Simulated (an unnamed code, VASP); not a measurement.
# NbH2 (Fm-3m) in two plane-wave programs

Wanted: the spread between two codes on one cell, functional and k mesh. The cell is taken from a series of runs on this material, whose earlier steps may have relaxed, scaled, displaced or heated it; both programs get it as it stands.

Method: plane waves, with VASP 6.6.1 beside it; PBEsol, in the unnamed code.

### 1. The structure

The structure is cubic, space group Fm-3m (No. 225). The conventional cell has a = 4.569 Å, b = 4.569 Å, c = 4.569 Å, α = 90.00°, β = 90.00°, γ = 90.00°. Nb has 8 H at 1.98 Å nearest. Nearest to H lie 4 Nb at 1.98 Å. Farther neighbours are not listed.

As a file:

```xyz
3
Lattice="0.0000 2.2846 2.2846 2.2846 0.0000 2.2846 2.2846 2.2846 0.0000" Properties=species:S:1:pos:R:3 pbc="T T T"
Nb    0.0000    0.0000    0.0000
H     1.1423    1.1423    1.1423
H     3.4268    3.4268    3.4268
```

### 2. VASP: relaxation of cell and atoms, PBEsol

The relaxed volume is the usual yardstick between codes: in a stiff, nearly cubic crystal its relative difference is about their pressure difference at one cell divided by the bulk modulus.

Lines of VASP's logs that name or quote its potential files are left out.

Input file INCAR:

```
SYSTEM = NbH2
ALGO = Normal
EDIFF = 1E-7
EDIFFG = -0.01
ENCUT = 600
GGA = PS
IBRION = 2
ISIF = 3
ISMEAR = -1
LASPH = .TRUE.
LCHARG = .FALSE.
LREAL = .FALSE.
LWAVE = .FALSE.
NELM = 100
NSW = 80
PREC = Accurate
SIGMA = 0.05
```

Input file POSCAR:

```
NbH2
1.0
    0.0000000000      2.2845582000      2.2845582000
    2.2845582000      0.0000000000      2.2845582000
    2.2845582000      2.2845582000      0.0000000000
Nb H
1 2
Direct
    0.0000000000      0.0000000000      0.0000000000
    0.2500000000      0.2500000000      0.2500000000
    0.7500000000      0.7500000000      0.7500000000
```

Input file KPOINTS:

```
k-points
0
G
  15 15 15
  0 0 0
```

Potentials, in the order of the species: Nb_sv and H (PBE family, release 64).

The run is started by

```console
$ mpirun -np 1 vasp_std > vasp.out
```

Numbers of over 12 decimals in the logs are rounded to 6 here.

Output:

```text
[banner, memory and clock lines left out]
POSCAR found type information on POSCAR NbH
 POSCAR found :  2 types and       3 ions
|                                                                             |
|                                                                             |
|     You enforced a specific xc type in the INCAR file but a different       |
|     [... a line on the potential file left out ...]
|     I HOPE YOU KNOW WHAT YOU ARE DOING!                                     |
|                                                                             |

 LDA part: xc-table for (Slater+PW92), standard interpolation
 POSCAR, INCAR and KPOINTS ok, starting setup
 FFT: planning ... GRIDC
 FFT: planning ... GRID_SOFT
 FFT: planning ... GRID
 WAVECAR not read
 entering main loop
N       E                     dE             d eps       ncg     rms          rms(c)
DAV:   1     0.139798342541E+03    0.13980E+03   -0.87873E+03  2640   0.149E+03
DAV:   2    -0.123375002242E+02   -0.15214E+03   -0.14598E+03  2843   0.488E+02
DAV:   3    -0.195345683779E+02   -0.71971E+01   -0.65641E+01  4157   0.893E+01
DAV:   4    -0.198872640327E+02   -0.35270E+00   -0.34699E+00  3612   0.179E+01
DAV:   5    -0.199049733529E+02   -0.17709E-01   -0.17679E-01  4309   0.343E+00    0.928E+00
DAV:   6    -0.186366678187E+02    0.12683E+01   -0.25131E+00  4243   0.178E+01    0.284E+00
DAV:   7    -0.184940034311E+02    0.14266E+00   -0.54112E-01  4317   0.718E+00    0.816E-01
DAV:   8    -0.184910837628E+02    0.29197E-02   -0.30068E-02  3955   0.251E+00    0.289E-01
DAV:   9    -0.184908992424E+02    0.18452E-03   -0.39303E-03  4410   0.718E-01    0.715E-02
DAV:  10    -0.184908424759E+02    0.56766E-04   -0.30574E-04  3228   0.201E-01    0.123E-02
DAV:  11    -0.184908448382E+02   -0.23622E-05   -0.28027E-05  4197   0.541E-02    0.701E-03
DAV:  12    -0.184908428849E+02    0.19533E-05   -0.56966E-06  4222   0.313E-02    0.130E-03
DAV:  13    -0.184908428981E+02   -0.13219E-07   -0.93118E-08  2574   0.374E-03
   1 F= -.18490843E+02 E0= -.18486784E+02  d E =-.184908E+02
       N       E                     dE             d eps       ncg     rms          rms(c)
DAV:   1    -0.188080444588E+02   -0.31720E+00   -0.92350E+00  2934   0.496E+01    0.442E+00
DAV:   2    -0.185320685010E+02    0.27598E+00   -0.80549E-01  4041   0.138E+01    0.130E+00
DAV:   3    -0.184974531402E+02    0.34615E-01   -0.24021E-01  4506   0.580E+00    0.782E-01
DAV:   4    -0.185021304403E+02   -0.46773E-02   -0.10479E-02  3613   0.118E+00    0.334E-01
DAV:   5    -0.185056563243E+02   -0.35259E-02   -0.98082E-03  4189   0.791E-01    0.195E-01
DAV:   6    -0.185062496255E+02   -0.59330E-03   -0.66300E-04  3820   0.391E-01    0.363E-02
DAV:   7    -0.185062527550E+02   -0.31295E-05   -0.17198E-04  4277   0.109E-01    0.116E-02
DAV:   8    -0.185062515722E+02    0.11828E-05   -0.46302E-06  3124   0.332E-02    0.757E-03
DAV:   9    -0.185062513455E+02    0.22670E-06   -0.18793E-06  4422   0.127E-02    0.591E-04
DAV:  10    -0.185062513551E+02   -0.96086E-08   -0.70474E-08  2170   0.296E-03
   2 F= -.18506251E+02 E0= -.18502376E+02  d E =-.154085E-01
       N       E                     dE             d eps       ncg     rms          rms(c)
DAV:   1    -0.185233549967E+02   -0.17104E-01   -0.48271E-01  2961   0.114E+01    0.966E-01
DAV:   2    -0.185092558774E+02    0.14099E-01   -0.45170E-02  4026   0.326E+00    0.307E-01
DAV:   3    -0.185073827360E+02    0.18731E-02   -0.13167E-02  4332   0.134E+00    0.168E-01
DAV:   4    -0.185075945276E+02   -0.21179E-03   -0.57429E-04  3548   0.291E-01    0.758E-02
DAV:   5    -0.185077904886E+02   -0.19596E-03   -0.53108E-04  4219   0.178E-01    0.448E-02
DAV:   6    -0.185078161309E+02   -0.25642E-04   -0.36704E-05  4324   0.851E-02    0.870E-03
DAV:   7    -0.185078154817E+02    0.64919E-06   -0.66154E-06  4322   0.230E-02    0.155E-03
DAV:   8    -0.185078153730E+02    0.10870E-06   -0.12353E-07  2338   0.503E-03    0.971E-04
DAV:   9    -0.185078155340E+02   -0.16100E-06   -0.60950E-08  2032   0.243E-03    0.262E-04
DAV:  10    -0.185078155720E+02   -0.37935E-07   -0.22430E-08  1794   0.224E-03
   3 F= -.18507816E+02 E0= -.18503900E+02  d E =-.169727E-01
[... lines that VASP prints between these steps are left out, but for these:]
 reached required accuracy - stopping structural energy minimisation
```

Parts of OUTCAR (step 2):

```text
 ion  position               nearest neighbor table
   1  0.000  0.000  0.000-
   2  0.250  0.250  0.250-
   3  0.750  0.750  0.750-

----------------------------------------------------------------------------------------

  volume of cell :      23.8472

  direct lattice vectors                    reciprocal lattice vectors
     0.000000000  2.284558200  2.284558200    -0.218860697  0.218860697  0.218860697
     2.284558200  0.000000000  2.284558200     0.218860697 -0.218860697  0.218860697
     2.284558200  2.284558200  0.000000000     0.218860697  0.218860697 -0.218860697

 Following reciprocal coordinates:
            Coordinates               Weight
  0.000000  0.000000  0.000000      1.000000
  0.066667  0.000000  0.000000      8.000000
  0.133333  0.000000  0.000000      8.000000
  0.200000  0.000000  0.000000      8.000000
  0.266667  0.000000  0.000000      8.000000
  0.333333  0.000000  0.000000      8.000000
  0.400000  0.000000  0.000000      8.000000
  0.466667  0.000000  0.000000      8.000000
  0.066667  0.066667  0.000000      6.000000
  0.133333  0.066667  0.000000     24.000000
  0.200000  0.066667  0.000000     24.000000
  0.266667  0.066667  0.000000     24.000000
  0.333333  0.066667  0.000000     24.000000
  0.400000  0.066667  0.000000     24.000000
  0.466667  0.066667  0.000000     24.000000
 -0.466667  0.066667  0.000000     24.000000
 -0.400000  0.066667  0.000000     24.000000
 -0.333333  0.066667  0.000000     24.000000
 -0.266667  0.066667  0.000000     24.000000
 -0.200000  0.066667  0.000000     24.000000
 -0.133333  0.066667  0.000000     24.000000
 -0.066667  0.066667  0.000000     12.000000
  0.133333  0.133333  0.000000      6.000000
  0.200000  0.133333  0.000000     24.000000
 [... further k-points ...]
   k-points           NKPTS =    120   k-points in BZ     NKDIM =    120   number of bands    NBANDS=     11
[...]
2     -21.5681      2.00000
      3     -20.9023      2.00000
      4     -20.9023      2.00000
      5       1.6867      2.00000
      6       5.2826      2.00000
      7       8.9843      2.00000
      8       8.9843      2.00000
      9      12.9541      0.00000
     10      12.9541      0.00000
     11      15.3416      0.00000

 k-point     9 :       0.0667    0.0667    0.0000
  band No.  band energies     occupation
      1     -45.0313      2.00000
      2     -20.8428      2.00000
      3     -20.8183      2.00000
      4     -20.8183      2.00000
      5      -0.4451      2.00000
      6       7.4099      2.00000
      7       8.9301      2.00000
      8       8.9301      2.00000
      9      10.7181      0.00015
     10      11.3424      0.00000
     11      11.6235      0.00000

 k-point    10 :       0.1333    0.0667    0.0000
  band No.  band energies     occupation
      1     -45.0219      2.00000
      2     -20.9162      2.00000
      3     -20.8328      2.00000
      4     -20.8265      2.00000
      5      -0.1588      2.00000
      6       6.5317      2.00000
      7       9.0726      2.00000
      8       9.0838      2.00000
      9      11.0979      0.00000
     10      11.6439      0.00000
     11      11.9366      0.00000

 k-point    11 :       0.2000    0.0667    0.0000
  band No.  band energies     occupation
      1     -45.0061      2.00000
      2     -21.0421      2.00000
      3     -20.8521      2.00000
      4     -20.8400      2.00000
      5       0.3244      2.00000
      6       5.6701      2.00000
      7       9.2392      2.00000
      8       9.2688      2.00000
      9      10.9232      0.00000
     10      11.6722      0.00000
     11      13.3983      0.00000

 [... further k-points ...]

------------------------ aborting loop because EDIFF is reached ----------------------------------------

  FORCE on cell =-STRESS in cart. coord.  units (eV):
  Direction    XX          YY          ZZ          XY          YZ          ZX
  --------------------------------------------------------------------------------------
  augment    21.63821    21.63821    21.63821     0.00000     0.00000     0.00000
  -------------------------------------------------------------------------------------
  Total        0.0006476      0.0006476      0.0006476     -0.0000000     -0.0000000      0.0000000
  in kB        0.0450816      0.0450816      0.0450816     -0.0000000     -0.0000000      0.0000000
  external PRESSURE =       0.0450816 kB  Pullay stress =       0.0000000 kB

 VOLUME and BASIS-vectors are now :
 -----------------------------------------------------------------------------
  energy-cutoff  :      600.00
  volume of cell :       23.02
      direct lattice vectors                 reciprocal lattice vectors
    -0.000000000  2.257714459  2.257714459    -0.221462904  0.221462904  0.221462904
     2.257714459  0.000000000  2.257714459     0.221462904 -0.221462904  0.221462904
     2.257714459  2.257714459  0.000000000     0.221462904  0.221462904 -0.221462904

 POSITION                                       TOTAL-FORCE (eV/Angst)
 -----------------------------------------------------------------------------------
      0.00000      0.00000      0.00000         0.000000      0.000000      0.000000
      1.12886      1.12886      1.12886         0.000000      0.000000      0.000000
      3.38657      3.38657      3.38657        -0.000000     -0.000000     -0.000000
 -----------------------------------------------------------------------------------
    total drift:                               -0.000000     -0.000000      0.000000

  FREE ENERGIE OF THE ION-ELECTRON SYSTEM (eV)
  ---------------------------------------------------
  free  energy   TOTEN  =       -18.5078155720 eV

  energy  without entropy=      -18.4999845373  energy(sigma->0) =      -18.50390005

 reached required accuracy - stopping structural energy minimisation

[... 13 further parts left out ...]
```

CONTCAR:

```
NbH2
   1.00000000000000
    -0.0000000000000000    2.2577144586558657    2.2577144586558657
     2.2577144586558657    0.0000000000000000    2.2577144586558657
     2.2577144586558657    2.2577144586558657    0.0000000000000000
  Nb              H
     1     2
Direct
     0.0000000000000000    0.0000000000000000    0.0000000000000000
     0.2500000000000000    0.2500000000000000    0.2500000000000000
     0.7500000000000000    0.7500000000000000    0.7500000000000000
```

### 3. The unnamed code: relaxation of cell and atoms, PBEsol

The unnamed code runs on its default PAW (the set named soft_2) files.

The same cell, functional, mesh and smearing now go to the unnamed code.

Input file input.yaml:

```yaml
crystal:
  lattice:
    - [0.0, 2.2845582, 2.2845582]
    - [2.2845582, 0.0, 2.2845582]
    - [2.2845582, 2.2845582, 0.0]
  atoms:
    - { symbol: Nb, position: [0.0, 0.0, 0.0] }
    - { symbol: H, position: [0.25, 0.25, 0.25] }
    - { symbol: H, position: [0.75, 0.75, 0.75] }
basis:
  ecutwfc: 420
  xc_grid: 2
hamiltonian:
  xc: pbesol
kpoints:
  mp_grid: { grid: [15, 15, 15] }
scf:
  occupations: { method: fermi_dirac, width: 0.05 }
  max_iter: 150
output:
  forces: true
  stress: true
relax:
  f_tol: 0.01
  max_steps: 60
  cell: {}
checkpoint:
  write: "../pbesol.run"
  compress: false
  write_wavefunctions: false
  write_every: 100000
```

The run is started by

```console
$ dft run input.yaml --threads 1 --pin off --max-ram 2355MiB --backend cpu --events-out ev --progress --plain --runs-dir out
```

Output:

```text
Engine: dft, aarch64-unknown-linux-gnu
Pseudopotentials: kind: paw
Pseudopotential: Nb, paw, valence charge 13, recommended cutoff 420 eV (normal), Nb.paw
Pseudopotential: H, paw, valence charge 1, recommended cutoff 420 eV (normal), H.paw
Functional definition: PBEsol
  exchange = pbesol_x
  correlation = pbesol_c
Crystal: 3 atoms, lattice volume = 23.847 Å³
Basis set: ecut = 420 eV, 459 PW (Γ), exchange–correlation on 48×48×48 points (8 copies of the dense FFT grid, shifted against one another)
Bands: 12, of which v1, the nominal top of the filled ones, is band 8 counted from 1 (7 counted from 0)
Symmetry: 48 space group operations
Space group: Fm-3m (ITA 225), of the structure as read, at distance tolerance 2.9e-5 Å
k-points: 120 of 3375
Non-local potential: Nb, projectors of the file, l = 0: 3, l = 1: 2, l = 2: 2, l = 3: 1
Non-local potential: H, projectors of the file, l = 0: 2, l = 1: 1
PAW form: soft (Blöchl's): semilocal exchange-correlation on the pseudo side does not see the compensation charge
PAW frozen core: Nb, regenerated for the run's functional, and the local potential with it (the file was generated under x = pbe(κ = 0.804, μ = 0.219515), c = pbe(β = 0.066725))
PAW one-centre angular grid: Nb, 590 points (default); XC on 64 Gauss nodes
PAW one-centre angular grid: H, 110 points (default); XC on 64 Gauss nodes
Initial density: superposition of atomic densities (neutral atoms: chi_scale 0, normalization atom), corrected by the library's trained network
Initial wavefunctions: pseudopotential atomic-orbital guess
Functional: x = pbesol(κ = 0.804, μ = 0.123457), c = pbesol(β = 0.046)
SCF iter   1: F=—  HF=-4527.694491 eV  |F-HF|=—  |Δ(HF+E_count)|=         —  Δρ=7.72e-3  dr2=8.83e-3  ethr=1.77e-3  ⟨swp⟩=5.3  Hψ=8101  notcnv=0
preconditioner: auto → none  [metal: Δε(μ)=0.007 eV  Ē_g=8.698 eV  σ=0.050 eV  W_gap=0.04  n_scr=8 (ndim 8)  ℏωp=20.1 eV  f_vac=0.000  D(μ)=1.02/eV (n_scr^D=14)  sad-step TF]
SCF iter   2: F=—  HF=-4527.692699 eV  |F-HF|=—  |Δ(HF+E_count)|=   1.79e-3  Δρ=4.20e-3  dr2=2.82e-3  ethr=5.89e-5  ⟨swp⟩=1.1  Hψ=2415  notcnv=0
SCF iter   3: F=—  HF=-4527.691851 eV  |F-HF|=—  |Δ(HF+E_count)|=   8.48e-4  Δρ=2.50e-4  dr2=1.01e-5  ethr=1.88e-5  ⟨swp⟩=2.0  Hψ=1617  notcnv=0
SCF iter   4: F=—  HF=-4527.691849 eV  |F-HF|=—  |Δ(HF+E_count)|=   1.78e-6  Δρ=1.19e-4  dr2=2.39e-6  ethr=6.73e-8  ⟨swp⟩=2.0  Hψ=2126  notcnv=0
iter 5 did not close the SCF: its close was put off for the readings that it lacked (scf_convergence_deferred on its scf_iter line)
SCF iter   5: F=-4527.691849 eV  HF=-4527.691849 eV  |F-HF|=8.84e-9  |Δ(HF+E_count)|=   4.66e-7  Δρ=2.64e-5  dr2=5.41e-8  ethr=1.59e-8  ⟨swp⟩=2.1  Hψ=2150  notcnv=0
SCF iter   6: F=-4527.691849 eV  HF=-4527.691849 eV  |F-HF|=2.47e-9  |Δ(HF+E_count)|=   1.50e-8  Δρ=7.52e-6  dr2=5.23e-9  ethr=3.61e-10  ⟨swp⟩=2.4  Hψ=4366  notcnv=0
SCF 1 converged in 6 iterations: F = -4527.691849 eV  dr2 = 5.23e-9
  greatest PAW one-centre occupation: 0.997 electrons in one spin orbital (limit 2), on the Nb atom at site 0 (counted from 0), in its partial waves of l = 0
relax step   1: F+E_penalty+E_count = -4527.69184874 eV  Δ(F+E_penalty+E_count) = +0.000e0 eV  max|allowed force component| = 5.782e-19 eV/Å  Δτ_max = 0.0000 Å  P = -6.024 GPa  Ω = 23.847 Å³  (6 SCF iters, dr2 threshold 1.00e-7 eV, accepted)
[...]
relax step   2: F+E_penalty+E_count = -4527.67325126 eV  Δ(F+E_penalty+E_count) = +1.860e-2 eV  max|allowed force component| = 2.891e-18 eV/Å  Δτ_max = 0.0000 Å  P = +10.683 GPa  Ω = 21.932 Å³  energy of the carried Pulay correction = +2.260e-3 eV  (5 SCF iters, dr2 threshold 3.00e-7 eV, rejected (line search))
[...]
relax step   3: F+E_penalty+E_count = -4527.70780362 eV  Δ(F+E_penalty+E_count) = -1.595e-2 eV  max|allowed force component| = 1.349e-18 eV/Å  Δτ_max = 0.0000 Å  P = -0.486 GPa  Ω = 23.119 Å³  energy of the carried Pulay correction = +8.371e-4 eV  (6 SCF iters, accepted)
[...]
relax step   4: F+E_penalty+E_count = -4527.70796453 eV  Δ(F+E_penalty+E_count) = -1.609e-4 eV  max|allowed force component| = 2.180e-18 eV/Å  Δτ_max = 0.0000 Å  P = +0.026 GPa  Ω = 23.058 Å³  energy of the carried Pulay correction = +9.093e-4 eV  (3 SCF iters, dr2 threshold 3.00e-7 eV, accepted)
[...]
relax step   5: F+E_penalty+E_count = -4527.70708666 eV  Δ(F+E_penalty+E_count) = +8.779e-4 eV  max|allowed force component| = 3.048e-18 eV/Å  Δτ_max = 0.0000 Å  P = +0.012 GPa  Ω = 23.058 Å³  stress off target by 1.16e-2 GPa  SCF on the basis re-selected at this cell (its energy is not comparable with the rows above)  (4 SCF iters)
basis re-selected at this cell: Δ(F+E_penalty+E_count) = +8.779e-4 eV, ΔP = -0.014 GPa vs the last step (what re-selecting the basis moved, of the pressure what is left beyond the Pulay correction that the steps carried, after the strain that the cell walked since its last selection, with what the two solves' SCF thresholds leave and, on support functions, any second-order correction that the steps lacked; it is no m [...]
SCF converged after 4 iterations
Free energy (F): -4527.707087 eV
Harris-Foulkes:  -4527.707087 eV  (|F-HF|=1.46e-11)
Internal energy: -4527.699239 eV  (E = F + TS)
E sigma→0 (E₀):  -4527.703163 eV
Entropy (-TS):   -0.007847 eV (-2.616 meV/atom)
Fermi energy:    15.557321 eV
--- Per-component energies (eV) ---
  E_band       = -97.837210
  E_kinetic    = 424.340088
  E_local      = -790.517551  (includes V_loc(G=0)·N_el)
  E_nonlocal   = 124.089173
  E_hartree    = 245.717905
  E_xc         = -193.547187
  E_vxc        = -237.449436  (∫ρ·V_xc dr)
  E_paw        = -3018.689621  (= ΣΔE_a)
  E_vpaw       = -109.733066  (= ΣTr[D̂ρ^β])
  E_aug_tail   = -0.002298  (compensation charges beyond the density's cutoff)
  E_ewald      = -1319.278458
  E_core_change = 0.188709  (= ΣΔE_core)
  E_smearing   = -0.007847  (= −TS)
  E_closure    = -0.000000  (closes the sum)
  Σ components = -4527.707087   (vs F -4527.707087, Δ=0.00e0)
--- Forces (eV/Å), atoms counted from 1 ---
  atom   1  Nb     0.00000000     0.00000000     0.00000000
  atom   2  H     -0.00000000    -0.00000000    -0.00000000
  atom   3  H     -0.00000000     0.00000000     0.00000000
  max |Σ_I F_I| component: 2.31e-18 eV/Å
--- Stress (GPa, compression-positive) ---
        0.011618      -0.000000       0.000000
       -0.000000       0.011618      -0.000000
        0.000000      -0.000000       0.011618
  P = ⅓ Tr σ = 0.0116 GPa (0.116 kbar)
--- Relaxed structure (4 steps of the walk, 3 accepted, 1 SCFs on fresh bases) ---
  F+E_penalty+E_count = -4527.70708666 eV   max|allowed force component| = 3.048e-18 eV/Å   (the final SCF, on the basis selected at the relaxed cell)
  cell:  # Å, volume = 23.0577 Å³
    - [0, 2.259065, 2.259065]
    - [2.259065, 0, 2.259065]
    - [2.259065, 2.259065, 0]
  atoms:
    - { symbol: Nb, position: [0, 0, 0] }
    - { symbol: H, position: [0.25, 0.25, 0.25] }
    - { symbol: H, position: [0.750000, 0.750000, 0.750000] }
```

Run time: 9.2 s. Hardware: 1 thread of Arm Neoverse V1, shared host.

In the SCF lines HF is the Harris–Foulkes energy and dr2 the Hartree energy of the density residual, in eV; the loop may stop once dr2 is under the threshold and the program's other checks hold. Hψ counts applications of the Hamiltonian.

### 4. Differences

Known differences besides the potentials themselves: the cutoff is 420 eV in the unnamed code and 600 eV in VASP; the unnamed code makes its cores anew for this functional, VASP keeps those of its PBE data sets; the unnamed code adds a Pulay correction to the stress that steers its cell, VASP none. Total energies have different zeros and are not compared.

The two programs side by side:

| quantity | unnamed code | VASP | difference |
| --- | --- | --- | --- |
| volume (Å³) | 23.06 | 23.02 | +0.18 % |
| edge a after relaxation, in the typed setting (Å) | 3.195 | 3.193 | +0.06 % |

### 5. What came out

| Item | Value |
| --- | --- |
| difference in volume (relaxation of cell and atoms, PBEsol) | 0.18 % |

**Reading.** The difference in volume is 0.18 % (relaxation of cell and atoms, PBEsol), within the 1.2 % picked in this series as the mark of a large difference, as far as the stopping tolerances let one tell. Such differences can come from data sets, numerical settings and the points named under the comparisons, not from the functional's error against experiment.

[Lines on the potential files, build, host, timing and source positions are cut from VASP's logs without a mark.]

[Logs are printed without paths, hosts, clocks, repeated set-up lines and the standing remarks that a program may print on its own settings, such as how far it seeks lower states.]

[Hosts, paths, dates, database ids (printed as entryN), source tags and the programs' standing remarks are cut or masked in the printed files.]

[VASP runs that did not converge can be left out without a line of their own.]
